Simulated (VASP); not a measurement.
# Rb2Pd (Fm-3m) in VASP: notebook

Rb2Pd is run at these levels: PBEsol; tasks: single point.

Program: VASP 6.6.1. These are calculated values, not measurements. Logs are shortened: lines on timing, memory, paths and dates and some standing lists are left out, and cuts for length are marked.

## 1. The cell of the first run

The structure is cubic, space group Fm-3m (No. 225). The conventional cell has a = 8.246 Å, b = 8.246 Å, c = 8.246 Å, α = 90.00°, β = 90.00°, γ = 90.00°. Within 4.7 Å of Rb (site symmetry -43m) lie 4 Pd at 3.57 Å and 6 Rb at 4.12 Å. Pd (site symmetry m-3m) has 8 Rb at 3.57 Å within 4.7 Å.

## 2. Single point, PBEsol

INCAR

```
ALGO = Normal ; EDIFF = 1E-7
ENCUT = 520 ; GGA = PS
ISIF = 2 ; ISMEAR = 0
LASPH = True ; LCHARG = False
LREAL = False ; LWAVE = False
NBANDS = 21 ; NELM = 100
PREC = Accurate ; SIGMA = 0.1
```

KPOINTS

```
k-points
0
Gamma
  6 6 6
```

POSCAR

```
Rb2Pd
1.0
    0.0000000000      4.1232180000      4.1232180000
    4.1232180000      0.0000000000      4.1232180000
    4.1232180000      4.1232180000      0.0000000000
Rb Pd
2 1
Direct
    0.2500000000      0.2500000000      0.2500000000
    0.7500000000      0.7500000000      0.7500000000
    0.0000000000      0.0000000000      0.0000000000
```

Potentials or basis: VASP PAW PBE potentials, release 64 (Rb_sv, Pd).

Run with:

```bash
$ cat potpaw_PBE.64/Rb_sv/POTCAR potpaw_PBE.64/Pd/POTCAR > POTCAR
$ mpirun -np 1 vasp_std > vasp.out
```

OUTCAR:

```text
EDIFF = 1E-7
   ENCUT = 520
   GGA = PS
   ISIF = 2
   ISMEAR = 0
   LASPH = True
   LREAL = False
   NELM = 100
   PREC = Accurate

 ion  position               nearest neighbor table
   1  0.250  0.250  0.250-   3 3.57   3 3.57   3 3.57   3 3.57   2 4.12   2 4.12   2 4.12   2 4.12
                             2 4.12   2 4.12
   2  0.750  0.750  0.750-   3 3.57   3 3.57   3 3.57   3 3.57   1 4.12   1 4.12   1 4.12   1 4.12
                             1 4.12   1 4.12
   3  0.000  0.000  0.000-   2 3.57   2 3.57   2 3.57   1 3.57   2 3.57   1 3.57   1 3.57   1 3.57

  LATTYP: Found a face centered cubic cell.
 ALAT       =     8.2464360000

  Lattice vectors:

 A1 = (   0.0000000000,   4.1232180000,   4.1232180000)
 A2 = (   4.1232180000,   0.0000000000,   4.1232180000)
 A3 = (   4.1232180000,   4.1232180000,   0.0000000000)

Analysis of symmetry for initial positions (statically):
=====================================================================
 Subroutine PRICEL returns:
 Original cell was already a primitive cell.

 Routine SETGRP: Setting up the symmetry group for a
 face centered cubic supercell.

 Subroutine GETGRP returns: Found 48 space group operations
[... 9 lines left out ...]

 Routine SETGRP: Setting up the symmetry group for a
 face centered cubic supercell.

 Subroutine GETGRP returns: Found 48 space group operations
[... 11 lines left out ...]
                                     Primitive cell

  volume of cell :     140.1971

  direct lattice vectors                    reciprocal lattice vectors
     0.000000000  4.123218000  4.123218000    -0.121264507  0.121264507  0.121264507
     4.123218000  0.000000000  4.123218000     0.121264507 -0.121264507  0.121264507
     4.123218000  4.123218000  0.000000000     0.121264507  0.121264507 -0.121264507

  length of vectors
     5.831110816  5.831110816  5.831110816     0.210036288  0.210036288  0.210036288

  position of ions in fractional coordinates (direct lattice)
     0.250000000  0.250000000  0.250000000
     0.750000000  0.750000000  0.750000000
     0.000000000  0.000000000  0.000000000

  ion indices of the primitive-cell ions
   primitive index   ion index
                 1           1
                 2           2
                 3           3

----------------------------------------------------------------------------------------

 KPOINTS: k-points

Automatic generation of k-mesh.
 Grid dimensions read from file:
 generate k-points for:    6    6    6

 Generating k-lattice:

  Cartesian coordinates                     Fractional coordinates (reciprocal lattice)
    -0.020210751  0.020210751  0.020210751     0.166666667  0.000000000  0.000000000
     0.020210751 -0.020210751  0.020210751     0.000000000  0.166666667  0.000000000
     0.020210751  0.020210751 -0.020210751     0.000000000  0.000000000  0.166666667

  Length of vectors
     0.035006048  0.035006048  0.035006048

  Shift w.r.t. Gamma in fractional coordinates (k-lattice)
     0.000000000  0.000000000  0.000000000

 Subroutine IBZKPT returns following result:
 ===========================================

 Found     16 irreducible k-points:

 Following reciprocal coordinates:
            Coordinates               Weight
  0.000000  0.000000  0.000000      1.000000
  0.166667  0.000000  0.000000      8.000000
  0.333333  0.000000  0.000000      8.000000
  0.500000  0.000000  0.000000      4.000000
  0.166667  0.166667  0.000000      6.000000
  0.333333  0.166667  0.000000     24.000000
[... 8 lines left out ...]
 -0.333333  0.333333  0.166667     24.000000
 -0.333333  0.500000  0.166667     12.000000
   k-points           NKPTS =     16   k-points in BZ     NKDIM =     16   number of bands    NBANDS=     21
   number of dos      NEDOS =    301   number of ions     NIONS =      3
   total plane-waves  NPLWV = 110592
   dimension x,y,z NGX =    48 NGY =   48 NGZ =   48
   dimension x,y,z NGXF=    96 NGYF=   96 NGZF=   96
   ions per type =               2   1
   NGX,Y,Z   is equivalent  to a cutoff of  13.68, 13.68, 13.68 a.u.
   NGXF,Y,Z  is equivalent  to a cutoff of  27.37, 27.37, 27.37 a.u.
 SYSTEM =  unknown system
   PREC   = accura    normal or accurate (medium, high low for compatibility)
   ISTART =      0    job   : 0-new  1-cont  2-samecut
   ICHARG =      2    charge: 1-file 2-atom 10-const
   ISPIN  =      1    spin polarized calculation?
   LNONCOLLINEAR =      F non collinear calculations
   LSORBIT =      F    spin-orbit coupling
   LASPH  =      T    aspherical Exc in radial PAW
   ENCUT  =  520.0 eV  38.22 Ry    6.18 a.u.  10.84 10.84 10.84*2*pi/ulx,y,z
   NELM   =    100;   NELMIN=  2; NELMDL= -5     # of ELM steps
   EDIFF  = 0.1E-06   stopping-criterion for ELM
   LREAL  =      F    real-space projection
   EDIFFG = 0.1E-05   stopping-criterion for IOM
   NSW    =      0    number of steps for IOM
   IBRION =     -1    ionic relax: 0-MD 1-quasi-New 2-CG
   NFREE  =      0    steps in history (QN), initial steepest desc. (CG)
   ISIF   =      2    stress and relaxation
   ISYM   =      2    0-nonsym 1-usesym 2-fastsym
   POTIM  = 0.5000    time-step for ionic-motion
   TEBEG  =    0.0;   TEEND  =   0.0 temperature during run
   PSTRESS=    0.0 pullay stress
   NELECT =      28.0000    total number of electrons
   NUPDOWN=      -1.0000    fix difference up-down
   EMIN   =  10.00;   EMAX   =-10.00  energy-range for DOS
   EFERMI =   0.00;   METHOD = LEGACY
   ISMEAR =     0;   SIGMA  =   0.10  broadening in eV -4-tet -1-fermi 0-gaus
   EFERMI_NEDOS =   21; number of points for ismear=-14 and -15
   IALGO  =     38    algorithm
   IMIX   =      4    mixing-type and parameters
     AMIX     =   0.40;   BMIX     =  1.00
     AMIX_MAG =   1.60;   BMIX_MAG =  1.00
  volume/ion in A,a.u.               =      46.73       315.37
  Fermi-wavevector in a.u.,A,eV,Ry     =   0.956932  1.808340 12.459119  0.915719
  Thomas-Fermi vector in A             =   2.085905
   LORBIT       =      0    0 simple, 1 ext, 2 COOP (PROOUT), +10 PAW based schemes
   GGA     = PS    functional components
   LHFCALC =     F    Hartree Fock is set to
   AEXX    =    0.0000 exact exchange contribution
   IVDW    =     0    specifies the selected vdW correction
   LEPSILON=     F    determine dielectric tensor
   LRPA    =     F    only Hartree local field effects (RPA)
 non-spin polarized calculation
 Gauss-broadening in eV      SIGMA  =   0.10
  energy-cutoff  :      520.00
  volume of cell :      140.20
 maximum number of plane-waves:      3812
 NGX is ok and might be reduce to    48
   NGX = 21   NGY = 21   NGZ = 21

 number of electron      27.9999999 magnetization

 Free energy of the ion-electron system (eV)
  ---------------------------------------------------
  ext. energy  EPLUGINS =         0.00000000
  ---------------------------------------------------
  free energy    TOTEN  =        -7.32941051 eV

  energy without entropy =       -7.32941051  energy(sigma->0) =       -7.32941051

 E-fermi :   0.8876     XC(G=0):  -7.1545

 val. band max:        0.4606142862   @ k =  -0.3333   0.5000   0.1667
 cond. band min:       1.3204401211   @ k =   0.5000   0.0000   0.0000
 fundamental gap:      0.8598258349
 Fermi energy:         0.8876312817

 k-point     1 :       0.0000    0.0000    0.0000
  band No.  band energies     occupation
      1     -26.8589      2.00000
      2     -26.8017      2.00000
      3     -11.0844      2.00000
      4     -11.0844      2.00000
      5     -11.0844      2.00000
      6     -10.8311      2.00000
[... 13 lines left out ...]
     20       4.9828      0.00000
     21       7.9824      0.00000

 k-point     2 :       0.1667    0.0000    0.0000
  band No.  band energies     occupation
      1     -26.8549      2.00000
      2     -26.8055      2.00000
      3     -11.0722      2.00000
      4     -11.0690      2.00000
      5     -11.0690      2.00000
      6     -10.8577      2.00000
[... 13 lines left out ...]
     20       5.7528      0.00000
     21       7.0043      0.00000

 k-point     3 :       0.3333    0.0000    0.0000
  band No.  band energies     occupation
      1     -26.8442      2.00000
      2     -26.8157      2.00000
      3     -11.0383      2.00000
      4     -11.0259      2.00000
      5     -11.0259      2.00000
      6     -10.9198      2.00000
[... 13 lines left out ...]
     20       5.6179      0.00000
     21       5.9413      0.00000

 k-point     4 :       0.5000    0.0000    0.0000
  band No.  band energies     occupation
      1     -26.8300      2.00000
      2     -26.8298      2.00000
      3     -10.9918      2.00000
      4     -10.9801      2.00000
      5     -10.9654      2.00000
      6     -10.9654      2.00000
[... 13 lines left out ...]
     20       5.1805      0.00000
     21       5.5576      0.00000

 k-point     5 :       0.1667    0.1667    0.0000
  band No.  band energies     occupation
      1     -26.8539      2.00000
      2     -26.8064      2.00000
      3     -11.0956      2.00000
      4     -11.0956      2.00000
      5     -11.0079      2.00000
      6     -10.9259      2.00000
[... 13 lines left out ...]
     20       6.0587      0.00000
     21       6.5506      0.00000
[... 190 lines left out ...]
     20       4.9393      0.00000
     21       6.2401      0.00000

 k-point    14 :       0.5000    0.3333    0.1667
  band No.  band energies     occupation
      1     -26.8393      2.00000
      2     -26.8204      2.00000
      3     -11.1331      2.00000
      4     -11.0927      2.00000
      5     -11.0395      2.00000
      6     -10.8959      2.00000
[... 13 lines left out ...]
     20       5.6063      0.00000
     21       5.9337      0.00000

 k-point    15 :      -0.3333    0.3333    0.1667
  band No.  band energies     occupation
      1     -26.8298      2.00000
      2     -26.8297      2.00000
      3     -11.1407      2.00000
      4     -11.1311      2.00000
      5     -10.9702      2.00000
      6     -10.9690      2.00000
[... 13 lines left out ...]
     20       5.5271      0.00000
     21       5.7076      0.00000

 k-point    16 :      -0.3333    0.5000    0.1667
  band No.  band energies     occupation
      1     -26.8344      2.00000
      2     -26.8250      2.00000
      3     -11.1780      2.00000
      4     -11.1444      2.00000
      5     -11.0499      2.00000
      6     -10.8862      2.00000
[... 13 lines left out ...]
     20       5.2906      0.00000
     21       5.8178      0.00000

------------------------ aborting loop because EDIFF is reached ----------------------------------------

  FORCE on cell =-STRESS in cart. coord.  units (eV):
  Direction    XX          YY          ZZ          XY          YZ          ZX
  --------------------------------------------------------------------------------------
  -------------------------------------------------------------------------------------
  Total       -0.7784126     -0.7784126     -0.7784126      0.0000000     -0.0000000     -0.0000000
  in kB       -8.8957292     -8.8957292     -8.8957292      0.0000000     -0.0000000     -0.0000000
  external PRESSURE =      -8.8957292 kB  Pullay stress =       0.0000000 kB

 VOLUME and BASIS-vectors are now :
 -----------------------------------------------------------------------------
  energy-cutoff  :      520.00
  volume of cell :      140.20
      direct lattice vectors                 reciprocal lattice vectors
     0.000000000  4.123218000  4.123218000    -0.121264507  0.121264507  0.121264507
     4.123218000  0.000000000  4.123218000     0.121264507 -0.121264507  0.121264507
     4.123218000  4.123218000  0.000000000     0.121264507  0.121264507 -0.121264507

 POSITION                                       TOTAL-FORCE (eV/Angst)
 -----------------------------------------------------------------------------------
      2.06161      2.06161      2.06161         0.000000      0.000000      0.000000
      6.18483      6.18483      6.18483        -0.000000     -0.000000     -0.000000
      0.00000      0.00000      0.00000         0.000000      0.000000      0.000000
 -----------------------------------------------------------------------------------
    total drift:                               -0.000000     -0.000000      0.000000

  FREE ENERGIE OF THE ION-ELECTRON SYSTEM (eV)
  ---------------------------------------------------
  free  energy   TOTEN  =        -7.3294105058 eV

  energy  without entropy=       -7.3294105057  energy(sigma->0) =       -7.32941051
```

Wall time 47 s (1 thread of Intel Xeon Platinum 8375C at 2.90GHz (Ice Lake), shared host); peak memory 0.32 GiB.

What came out:

* Free energy: -7.3294 eV
* Pressure: -0.9 GPa
* Band gap on the k mesh: 0.86 eV, indirect (least direct gap 0.89 eV)

Caveat: the PAW data sets were made with another functional, which shifts forces and pressure a little.

## 3. Single point, PBEsol

INCAR

```
SYSTEM = Rb2Pd
ALGO = Normal
EDIFF = 1E-6
ENCUT = 520
GGA = PS
ISIF = 2
ISMEAR = 0
LASPH = .TRUE.
LCHARG = .TRUE.
LELF = .TRUE.
LREAL = .FALSE.
LVHAR = .TRUE.
LWAVE = .FALSE.
NBANDS = 21
NELM = 60
PREC = Accurate
SIGMA = 0.1
```

KPOINTS

```
k-points
0
G
  6 6 6
  0 0 0
```

POSCAR is that of step 2.

Potentials or basis: VASP PAW PBE potentials, release 64 (Rb_sv, Pd).

Run with:

```bash
$ cat potpaw_PBE.64/Rb_sv/POTCAR potpaw_PBE.64/Pd/POTCAR > POTCAR
$ mpirun -np 1 vasp_std > vasp.out
```

Run time: 47 s. Hardware: 1 thread of Intel Xeon Platinum 8375C at 2.90GHz (Ice Lake), shared host; peak memory 0.32 GiB.

Results (log left out):

```yaml
Free_energy: -7.3294 eV
Pressure: -0.9 GPa
Band_gap_on_the_k_mesh: 0.86 eV, indirect (least direct gap 0.89 eV)
```

Levels at points of the mesh, in eV from the valence-band top:
| k point | band 12 | band 13 | band 14 | band 15 | band 16 | band 17 |
| --- | --- | --- | --- | --- | --- | --- |
| (0.00, 0.00, 0.00) | -0.49 | -0.49 | -0.49 | 2.51 | 2.51 | 2.51 |
| (0.50, 0.00, 0.00) | -0.52 | -0.52 | -0.33 | 0.86 | 3.25 | 3.25 |
| (0.50, 0.50, 0.00) | -0.52 | -0.48 | 0.00 | 0.89 | 2.48 | 3.50 |

Caveat: the PAW data sets were made with another functional, which shifts forces and pressure a little.
